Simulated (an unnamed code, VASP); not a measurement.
# Cross-check of SnC2 between VASP and the unnamed code, part 2 of 2

One calculation is typed for both programs; each brings its own data sets and cutoff. How far apart do they land? The cell is invented: As first built, before any earlier steps moved the atoms (in the runner's words): it takes the CaC2 structure with some of its atoms replaced by other elements, volume scaled by an estimate. It may not be a known or stable phase. The cell is taken from a series of VASP runs on this material, whose earlier steps may have relaxed, scaled or displaced it; both programs get it as it stands.

VASP 6.6.1 and the unnamed code.

So far: The structure; VASP: band structure, HSEsol.

## 3. The unnamed code: band structure, HSEsol

Level of this step: the unnamed code beside VASP: Kohn-Sham DFT, plane waves, HSEsol (unnamed code).

The unnamed code runs on its default PAW (the set named soft_2) files.

The same cell, functional, mesh and smearing now go to the unnamed code, which takes its cutoff from its data sets.

The input, input.yaml:

```yaml
crystal:
  lattice:
    - [1.7380881437, 1.0034856749, 3.9172199619]
    - [-1.7380881437, 1.0034856749, 3.9172199619]
    - [0.0, -2.0069713498, 3.9172199619]
  atoms:
    - { symbol: Sn, position: [0.0, 0.0, 0.0] }
    - { symbol: C, position: [0.5564020805, 0.5564020805, 0.5564020805] }
    - { symbol: C, position: [0.4435979195, 0.4435979195, 0.4435979195] }
hamiltonian:
  xc:
    exchange: hjs_pbesol
    correlation: pbesol
    exx: { coeff: 0.25, omega: 0.2 }
  pseudopotentials: { kind: paw }
kpoints:
  mp_grid: { grid: [5, 5, 5] }
  band_path:
    path:
      - [0.0, 0.0, 0.0]
      - [0.44444, 0.0, 0.0]
      - [0.5, 0.14028, -0.14028]
      - [0.66088, 0.5, 0.33912]
      - [0.38889, 0.38889, 0.38889]
      - [0.0, 0.0, 0.0]
      - [0.31574, 0.0, -0.31574]
      - [0.54826, 0.45174, 0.0]
      - [0.56435, 0.56435, 0.09352]
      - [0.61262, 0.61262, 0.27477]
      - [0.5, 0.0, 0.0]
      - [0.78958, 0.35521, 0.35521]
    npoints: 1
scf:
  occupations: { method: gaussian, width: 0.02 }
  n_extra_bands: 7
output:
  forces: true
  stress: true
  eigenvalues: true
  write_density: true
  write_potential: true
  elf: true
  volumetric_format: npy
```

The run is started by

```
dft run input.yaml --threads 4 --pin off --max-ram 9216MiB --backend cpu --events-out ev --progress --plain --runs-dir out
```

Numbers of over 12 decimals in the logs are rounded to 6 here.

The program printed:

```text
Warning: output.stress: scf.convergence.dr2_threshold = 1e-7 eV (the SCF's general default) is looser than the 3e-10 eV advised for a printed stress (1e-10 eV for each atom of the cell: 3). What an SCF threshold leaves in a stress goes as its square root, and in the free energy as the threshold itself, and one threshold admits the most on a small cell: [figures from the program's tests cut] Set scf.convergence.dr2_threshold to 3e-10 eV or tighter. The threshold is an SCF's pass mark: one that does not reach it within its budget of iterations ends unconverged, or closes short of it on a stop that the run arms, and scf.convergence.dr2_threshold's page says what that costs each kind of run
Warning: output.stress: scf.exx.energy_threshold = 1e-6 eV is looser than the 3e-8 eV advised for a stress under a hybrid functional (1e-8 eV for each atom of the cell: 3). Every SCF of the exchange loop can meet its threshold on dr2 while the loop round them stops early: no threshold on dr2 bounds what that leaves in the stress. Set scf.exx.energy_threshold to 3e-8 eV or tighter. The threshold is the loop's pass mark: a loop that does not reach it within its budget of cycles ends unconverged, and scf.exx.energy_threshold's page has the law
scf.n_extra_bands = 7 over 11 filled bands (N_el = 22.0): the run solves 18 bands
Engine: dft, x86_64-unknown-linux-gnu
Pseudopotentials: kind: paw
Pseudopotential: Sn, paw, valence charge 14, recommended cutoff 420 eV (normal), Sn.paw
Pseudopotential: C, paw, valence charge 4, recommended cutoff 420 eV (normal), C.paw
Functional definition: unnamed
  parameter a_1 = 0.25
  parameter omega_1 = 0.2/angstrom
  exchange = pbe_x(mu = 0.123457) + (-a_1)*hjs_pbesol_x_sr(omega_1) + a_1*exact_x_sr(omega_1)
  correlation = pbe_c(beta = 0.046)
Crystal: 3 atoms, lattice volume = 40.993 Å³
Basis set: ecut = 420 eV, 793 PW (Γ), exchange–correlation on 60×60×60 points (8 copies of the dense FFT grid, shifted against one another)
Bands: 18, of which v1, the nominal top of the filled ones, is band 11 counted from 1 (10 counted from 0)
Symmetry: 12 space group operations
Space group: R-3m (ITA 166), of the structure as read, at distance tolerance 3.4e-5 Å
k-points: 19 of 125
Non-local potential: Sn, projectors of the file, l = 0: 2, l = 1: 2, l = 2: 2, l = 3: 2
Non-local potential: C, projectors of the file, l = 0: 2, l = 1: 2, l = 2: 1
PAW form: soft (Blöchl's): semilocal exchange-correlation on the pseudo side does not see the compensation charge
PAW frozen core: Sn, regenerated for the run's functional, and the local potential with it (the file was generated under x = pbe(κ = 0.804, μ = 0.219515), c = pbe(β = 0.066725))
PAW frozen core: C, regenerated for the run's functional, and the local potential with it (the file was generated under x = pbe(κ = 0.804, μ = 0.219515), c = pbe(β = 0.066725))
PAW one-centre angular grid: Sn, 590 points (default); XC on 64 Gauss nodes
PAW one-centre angular grid: C, 110 points (default); XC on 64 Gauss nodes
Initial density: superposition of atomic densities (neutral atoms: chi_scale 0, normalization atom), corrected by the library's trained network
Initial wavefunctions: pseudopotential atomic-orbital guess
Functional: x = pbesol(κ = 0.804, μ = 0.123457), c = pbesol(β = 0.046), warm-up for x = hjs_pbesol + 0.25 (exact − hjs_pbesol) at short range (ω = 0.2 Å⁻¹), c = pbesol(β = 0.046)
SCF iter   1: F=—  HF=-6440.232245 eV  |F-HF|=—  |Δ(HF+E_count)|=         —  Δρ=6.49e-3  dr2=1.86e-2  ethr=1.77e-3  ⟨swp⟩=8.4  Hψ=1534  notcnv=0
preconditioner: auto → none  [insulator: Δε(μ)=0.346 eV  Ē_g=19.941 eV  σ=0.020 eV  W_gap=0.86  n_scr=14 (ndim 8)  ℏωp=27.2 eV  f_vac=0.001  D(μ)=1.99/eV (n_scr^D=14)]
SCF iter   2: F=—  HF=-6440.228485 eV  |F-HF|=—  |Δ(HF+E_count)|=   3.76e-3  Δρ=2.51e-3  dr2=3.24e-3  ethr=8.43e-5  ⟨swp⟩=4.1  Hψ=798  notcnv=0  defer=9
iter 3 solved again at ethr=1.67e-7 eV; its pass at ethr=1.47e-5 eV (dr2=3.67e-5 eV) is discarded
SCF iter   3: F=—  HF=-6440.228019 eV  |F-HF|=—  |Δ(HF+E_count)|=   4.66e-4  Δρ=3.97e-4  dr2=3.42e-5  ethr=1.67e-7  ⟨swp⟩=3.9  Hψ=1610  notcnv=0  defer=4
SCF iter   4: F=—  HF=-6440.228022 eV  |F-HF|=—  |Δ(HF+E_count)|=   3.16e-6  Δρ=1.04e-4  dr2=1.90e-6  ethr=1.56e-7  ⟨swp⟩=3.1  Hψ=653  notcnv=0  defer=2
SCF iter   5: F=—  HF=-6440.228025 eV  |F-HF|=—  |Δ(HF+E_count)|=   3.06e-6  Δρ=2.05e-5  dr2=1.60e-7  ethr=8.63e-9  ⟨swp⟩=4.1  Hψ=725  notcnv=0  defer=2
SCF iter   6: F=—  HF=-6440.228025 eV  |F-HF|=—  |Δ(HF+E_count)|=   8.60e-9  Δρ=3.52e-6  dr2=2.98e-9  ethr=7.28e-10  ⟨swp⟩=3.1  Hψ=661  notcnv=0  defer=2
SCF iter   7: F=-6440.228025 eV  HF=-6440.228025 eV  |F-HF|=5.82e-11  |Δ(HF+E_count)|=   4.12e-9  Δρ=8.74e-7  dr2=1.52e-10  ethr=1.36e-11  ⟨swp⟩=4.1  Hψ=877  notcnv=0  defer=2
SCF 1 converged in 7 iterations: F = -6440.228025 eV  dr2 = 1.52e-10
  greatest PAW one-centre occupation: 0.993 electrons in one spin orbital (limit 2), on the Sn atom at site 0 (counted from 0), in its partial waves of l = 2
Initial density: handed on by an earlier stage of this run
Initial wavefunctions: those handed on with the density
Functional: x = hjs_pbesol + 0.25 (exact − hjs_pbesol) at short range (ω = 0.2 Å⁻¹), c = pbesol(β = 0.046)
Exchange kernel: α = 0.2500, screened, ω = 0.2000 Å⁻¹, Wigner–Seitz truncation, v(0) = 1121.7711 eV·Å³, q-mesh 5×5×5, nearest image of the exchange supercell L = 17.38 Å, pair-density grid 18×18×18, without the augmentation charges, whose exchange is taken in its separable form by FFT convolution over the k-point mesh (sized by the pseudopotential files, 20×20×30 at the most), smooth part of the exact exchange by density-matrix convolution
Frozen-core exchange: fock
iter 1 solved again at ethr=3.62e-5 eV; its pass at ethr=1.00e-1 eV (dr2=7.95e-3 eV) is discarded
SCF iter   1: F=—  HF=-6466.774280 eV  |F-HF|=—  |Δ(HF+E_count)|=         —  Δρ=7.16e-3  dr2=9.73e-3  ethr=3.62e-5  ⟨swp⟩=4.9  Hψ=1985  notcnv=0
preconditioner: auto → none  [insulator: Δε(μ)=0.521 eV  Ē_g=22.377 eV  σ=0.020 eV  W_gap=0.83  n_scr=14 (ndim 8)  ℏωp=27.2 eV  f_vac=0.000  D(μ)=1.72/eV (n_scr^D=14)]
SCF iter   2: F=—  HF=-6466.775370 eV  |F-HF|=—  |Δ(HF+E_count)|=   1.09e-3  Δρ=3.09e-3  dr2=1.91e-3  ethr=3.62e-5  ⟨swp⟩=2.3  Hψ=689  notcnv=0  defer=1
SCF iter   3: F=—  HF=-6466.774863 eV  |F-HF|=—  |Δ(HF+E_count)|=   5.07e-4  Δρ=6.18e-4  dr2=1.33e-4  ethr=7.96e-6  ⟨swp⟩=3.4  Hψ=759  notcnv=0  defer=1
SCF iter   4: F=—  HF=-6466.774821 eV  |F-HF|=—  |Δ(HF+E_count)|=   4.21e-5  Δρ=1.42e-4  dr2=8.78e-6  ethr=5.85e-7  ⟨swp⟩=3.2  Hψ=646  notcnv=0  defer=1
SCF iter   5: F=-6466.774819 eV  HF=-6466.774819 eV  |F-HF|=6.29e-8  |Δ(HF+E_count)|=   2.16e-6  Δρ=3.07e-5  dr2=1.76e-7  ethr=3.68e-8  ⟨swp⟩=3.2  Hψ=623  notcnv=0  defer=1
SCF 2 stopped early in 5 iterations: F = -6466.774819 eV  dr2 = 1.76e-7
  Residual-converged pass: ⟨swp⟩=4.0  Hψ=860  notcnv=0  max |occ|·‖R‖ = 6.6e-6 eV (tolerance 6.7e-6 eV)  dr2=1.61e-7  dr2_onsite=2.59e-8  max |Δocc| = 7.3e-11
hybrid outer 1: dexx = +5.051e-3 eV, tail = 2.79e-5 eV
Exchange kernel: α = 0.2500, screened, ω = 0.2000 Å⁻¹, Wigner–Seitz truncation, v(0) = 1121.7711 eV·Å³, q-mesh 5×5×5, nearest image of the exchange supercell L = 17.38 Å, pair-density grid 18×18×18, without the augmentation charges, whose exchange is taken in its separable form by FFT convolution over the k-point mesh (sized by the pseudopotential files, 20×20×30 at the most), smooth part of the exact exchange by density-matrix convolution
Frozen-core exchange: fock
SCF iter   1: F=—  HF=-6466.774760 eV  |F-HF|=—  |Δ(HF+E_count)|=         —  Δρ=3.65e-5  dr2=4.62e-7  ethr=6.34e-7  ⟨swp⟩=4.6  Hψ=861  notcnv=0
preconditioner: auto → none  [insulator: Δε(μ)=0.513 eV  Ē_g=22.364 eV  σ=0.020 eV  W_gap=0.83  n_scr=14 (ndim 8)  ℏωp=27.2 eV  f_vac=0.000  D(μ)=1.70/eV (n_scr^D=14)]
SCF iter   2: F=—  HF=-6466.774760 eV  |F-HF|=—  |Δ(HF+E_count)|=   2.16e-7  Δρ=1.50e-5  dr2=4.56e-8  ethr=1.98e-9  ⟨swp⟩=3.9  Hψ=746  notcnv=0  defer=2
SCF iter   3: F=—  HF=-6466.774760 eV  |F-HF|=—  |Δ(HF+E_count)|=   6.72e-9  Δρ=4.76e-6  dr2=5.02e-9  ethr=2.00e-10  ⟨swp⟩=3.6  Hψ=780  notcnv=0  defer=2
SCF iter   4: F=-6466.774760 eV  HF=-6466.774760 eV  |F-HF|=1.96e-10  |Δ(HF+E_count)|=  4.46e-11  Δρ=1.70e-6  dr2=6.27e-10  ethr=2.26e-11  ⟨swp⟩=4.0  Hψ=804  notcnv=0  defer=4
SCF 3 converged in 4 iterations: F = -6466.774760 eV  dr2 = 6.27e-10
  Residual-converged pass: ⟨swp⟩=4.0  Hψ=792  notcnv=0  max |occ|·‖R‖ = 2.6e-7 eV (tolerance 2.7e-7 eV)  dr2=6.35e-10  dr2_onsite=6.63e-11  max |Δocc| = 2.0e-15
hybrid outer 2: dexx = +1.990e-7 eV, tail = 5.37e-9 eV, Δε = 3.17e-3 eV (about 7.35e-5 eV left of the loop's levels), ΔF = 3.68e-3 eV/Å (tail 3.54e-4)
NSCF: frozen V_eff on 12 k-points
hybrid SCF converged: 2 outer / 9 inner (+7 warm-up), last move |dexx| = 1.99e-7 eV, tail = 5.37e-9 eV
Stability not checked: this state was not tested for a lower state beside it, because the functional holds exact exchange (a hybrid, or Hartree-Fock), whose exchange loop this test does not read (fock_operator; see scf.lower_state_search)
Free energy (F): -6466.774760 eV
Frozen-core exchange: fock
Harris-Foulkes:  -6466.774760 eV  (|F-HF|=1.96e-10)
Internal energy: -6466.774421 eV  (E = F + TS)
E sigma→0 (E₀):  -6466.774590 eV
Entropy (-TS):   -0.000339 eV (-0.113 meV/atom)
Fermi energy:    9.591502 eV
--- Per-component energies (eV) ---
  E_band       = -106.701267
  E_kinetic    = 358.435226
  E_local      = -1026.178891  (includes V_loc(G=0)·N_el)
  E_nonlocal   = 23.479997
  E_hartree    = 579.881831
  E_xc         = -373.409835
  E_vxc        = -170.058547  (∫ρ·V_xc dr)
  E_exx        = -53.677599  (= α·E_x^exact, valence–valence)
  E_paw        = -4329.688302  (= ΣΔE_a)
  E_vpaw       = -344.787443  (= ΣTr[D̂ρ^β])
  E_aug_tail   = 0.000013  (compensation charges beyond the density's cutoff)
  E_ewald      = -1646.070107
  E_core_change = 0.453247  (= ΣΔE_core)
  E_smearing   = -0.000339  (= −TS)
  E_closure    = -0.000001  (closes the sum)
  Σ components = -6466.774760   (vs F -6466.774760, Δ=0.00e0)
--- Forces (eV/Å), atoms counted from 1 ---
  atom   1  Sn    -0.00000000     0.00000000     0.00000000
  atom   2  C      0.00000000     0.00000000    -0.64005695
  atom   3  C     -0.00000000     0.00000000     0.64005695
  max |Σ_I F_I| component: 7.40e-17 eV/Å
--- Stress (GPa, compression-positive) ---
       -6.966047      -0.000000      -0.000000
       -0.000000      -6.966047       0.000000
       -0.000000       0.000000      -7.632116
  P = ⅓ Tr σ = -7.1881 GPa (-71.881 kbar)
--- Band table (eV; the first three rows and the last of 19) ---
  k-point 0: bands = [... 7 lower, 1.8498, 6.7905, 6.7905, 13.7477, 13.7477, 13.9650, 15.9128, 17.6183, ... 3 higher]
  k-point 1: bands = [... 7 lower, 2.5501, 5.5041, 6.7512, 11.1279, 11.9258, 13.4561, 16.2382, 18.6781, ... 3 higher]
  k-point 2: bands = [... 7 lower, 3.2391, 3.8113, 6.7870, 9.2446, 10.0906, 11.9103, 15.4304, 18.4487, ... 3 higher]
  k-point 18: bands = [... 7 lower, 4.7457, 6.1408, 6.5746, 9.5778, 12.4815, 14.5400, 16.2877, 16.4163, ... 3 higher]
```

The job ended after 25 s (4 threads of Intel Xeon Platinum 8488C (Sapphire Rapids), shared host; peak memory 0.97 GiB; 85 s of CPU time).

## 4. Differences

Known differences besides the potentials themselves: exact exchange at q = 0 is treated differently, which shows on coarse meshes; VASP keeps PBE cores, the unnamed code makes them for the functional; the cutoff is 420 eV in the unnamed code and 520 eV in VASP; VASP takes a coarser grid for exact exchange (PRECFOCK = Fast). Total energies have different zeros and are not compared.

Forces (eV/Å; atoms numbered as in POSCAR):

```
atom       unnamed x, y, z          VASP x, y, z
 Sn1   0.000, 0.000, 0.000   0.000, 0.000, 0.000
  C2  0.000, 0.000, -0.640  0.000, 0.000, -0.543
  C3   0.000, 0.000, 0.640   0.000, 0.000, 0.543
```

The forces differ by 46 meV/Å r.m.s., which is 17.9 % of the r.m.s. force of 0.26 eV/Å (both taken over all components). Levels from 3 eV below to 2 eV above the Fermi level differ by 6 meV r.m.s. and 10 meV at most; each VASP level is matched to the nearest of the unnamed code, which flatters the figure a little.

## 5. What the set-up changes

Further runs change the set-up of one program: the unnamed code's method, potentials or start, or VASP's data sets, cutoff or form of LDA. The table gives the unnamed code less VASP for each quantity, since a change that brings one quantity closer may part another.

```
                                        run  r.m.s. force difference (meV/Å)
                                   as above                               46
                       cores kept as stored                               48
   unnamed's larger PAW set (cutoff 800 eV)                               40
norm-conserving potentials (cutoff 1116 eV)                              124
```

Wall times of the further runs, in the table's order: the unnamed code 22 s, the unnamed code 2.1 min and the unnamed code 85 s, on 4 threads of Intel Xeon Platinum 8488C (Sapphire Rapids), shared host.

## 6. Results

```
r.m.s. force difference (band structure, HSEsol) : 18 % of the r.m.s. force
```

The r.m.s. force difference is 18 % of the r.m.s. force (band structure, HSEsol), beyond the 3 % picked in this series as the mark of a large difference. Band structure, HSEsol, norm-conserving potentials (cutoff 1116 eV): r.m.s. force difference goes from 46 to 124 meV/Å. How closely two codes agree says nothing of how well the functional describes the real material.

[Lines on the potential files, build, host, timing and source positions are cut from VASP's logs without a mark.]

[Logs are printed without paths, hosts, clocks, repeated set-up lines and the standing remarks that a program may print on its own settings, such as how far it seeks lower states.]

[Hosts, paths, dates, database ids (printed as entryN), source tags and the programs' standing remarks are cut or masked in the printed files.]
